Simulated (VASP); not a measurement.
Write the native input for VASP 6.6.1 that does the following.

- Task: electric field gradients
- Functional: PBE
- Potentials or basis: VASP PAW PBE potentials, release 64 (Si, Te, C)
- Cutoff: 520 eV
- k mesh: 2 × 2 × 2, shifted
- Occupations: fermi-dirac, width 0.01 eV
- Spin: collinear spin
- Fixed moment: 2 μB
- Dipole correction: no
- Further INCAR settings: ALGO = Normal; EDIFF = 1e-08; NBANDS = 88

The structure of Si15TeC15 (a cell with a defect) lies in POSCAR:

```
Si15TeC15
1.0
   -4.3797049987      4.3797049987     -4.3797049987
    4.3797049987      4.3797049987      4.3797049987
    4.3797049987     -4.3797049987     -4.3797049987
Si Te C
15 1 15
Direct
    0.0001933559     -0.0035049889      0.7334717005
   -0.0080417166      0.2438497585      0.4962097309
   -0.0088754927      0.4962033467      0.2439093257
   -0.0021421181      0.7306099061     -0.0050652483
    0.2452246808     -0.0070884690      0.4963052119
    0.2447112578      0.4960693637     -0.0079876107
    0.2468883266      0.7446615709      0.7445487483
    0.4959072194     -0.0047530926      0.2460735343
    0.4956455788      0.2454940081     -0.0048582487
    0.4945675089      0.4946194196      0.7444329867
    0.4952334993      0.7440375632      0.4953712393
    0.7376452314      0.0058626918      0.0065670588
    0.7425656785      0.2428310722      0.7435305936
    0.7431324579      0.4915626235      0.4916593520
    0.7428863815      0.7439541023      0.2441648767
    0.1510035033      0.1613136572      0.1596493443
   -0.0079049867      0.2466055237      0.7442393866
   -0.0021230664      0.4956065384      0.4955255500
   -0.0077072236      0.7449760996      0.2463635950
    0.2483039980     -0.0077614891      0.7432368660
    0.2417867340      0.2412866860      0.5121126031
    0.2409336890      0.5111093489      0.2407695488
    0.2477485364      0.7440446050     -0.0074290598
    0.4931427363     -0.0061377609      0.4942318278
    0.5135573681      0.2424005604      0.2426991566
    0.4936365948      0.4947940666     -0.0047039744
    0.4987389247      0.7464839700      0.7469366710
    0.7407916970     -0.0083473904      0.2499464676
    0.7408290207      0.2495807643     -0.0082576737
    0.7430543793      0.4928600776      0.7421680874
    0.7441826727      0.7428480813      0.4944094829
```

These files were run (other wordings do the same):

INCAR

```
SYSTEM = Si15TeC15
PREC = Accurate
ENCUT = 520
EDIFF = 1E-8
ISMEAR = -1
SIGMA = 0.01
LREAL = .FALSE.
LASPH = .TRUE.
NELM = 200
ALGO = Normal
ISIF = 2
LWAVE = .FALSE.
LCHARG = .FALSE.
ISPIN = 2
MAGMOM = 0.04 0 0.01 0.06 0 0 0.01 0 0 0 0 0.03 0.01 0 0.01 0.1 0.03 0.03 0.04 0.02 0.13 0.15 0.03 0.03 0.12 0.03 0.03 0.02 0.02 0.03 0.03
LORBIT = 11
NUPDOWN = 2.0
GGA = PE
LEFG = .TRUE.
NBANDS = 88
GGA_COMPAT = .FALSE.
KPAR = 2
NCORE = 2
```

KPOINTS

```
Automatic mesh
0
Gamma
  2 2 2
  0.5 0.5 0.5
```

Potentials or basis: VASP PAW PBE potentials, release 64 (Si, Te, C).

Launch:

```sh
$ cat potpaw_PBE.64/Si/POTCAR potpaw_PBE.64/Te/POTCAR potpaw_PBE.64/C/POTCAR > POTCAR
$ mpirun -np 4 vasp_std > vasp.out
```

Results of the run:

The pressure is 5.6 GPa, the largest force is 0.629 eV/Å and the net moment is 2.00 μB per cell. The site moments are Si +0.07, +0.00, +0.01, +0.10, +0.05 (each value once); Te +0.14; C +0.03, +0.02, +0.10, +0.12, +0.01 (each value once) μB and the largest electric field gradient by atom is Si +26.1, -6.4, -4.9, +35.5, -8.0, -6.5, +6.6, -12.4, -12.0, -8.1, +21.8, +8.0, -14.2, +7.1 (each value once); Te +216.2; C +3.9, -0.4, +4.0, -2.5, +19.2, +23.0, +2.8, -2.3, +15.0, -1.4, +7.0, -3.7, -3.8, +5.4, +5.6 V/Å². The valence electrons inside the program's atomic spheres are Si 1.66, 1.69, 1.68, 1.67 (each value once); Te 3.39; C 2.54, 2.53, 2.55, 2.50, 2.49, 2.52, 2.51, 2.56 (each value once).

Caveat: the k points lie up to 0.51 Å⁻¹ apart; without QUAD_EFG the Cq values of the log hold for a quadrupole moment of 1 mb, not for the nuclei; the total moment is fixed, so each spin has its own Fermi level and the state may be an excited one.

Run time: 2.5 min on 4 MPI ranks on Intel(R) Xeon(R) Platinum 8259CL CPU @ 2.50GHz (Skylake/Cascade Lake) (shared host), peak memory 0.41 GiB a rank.
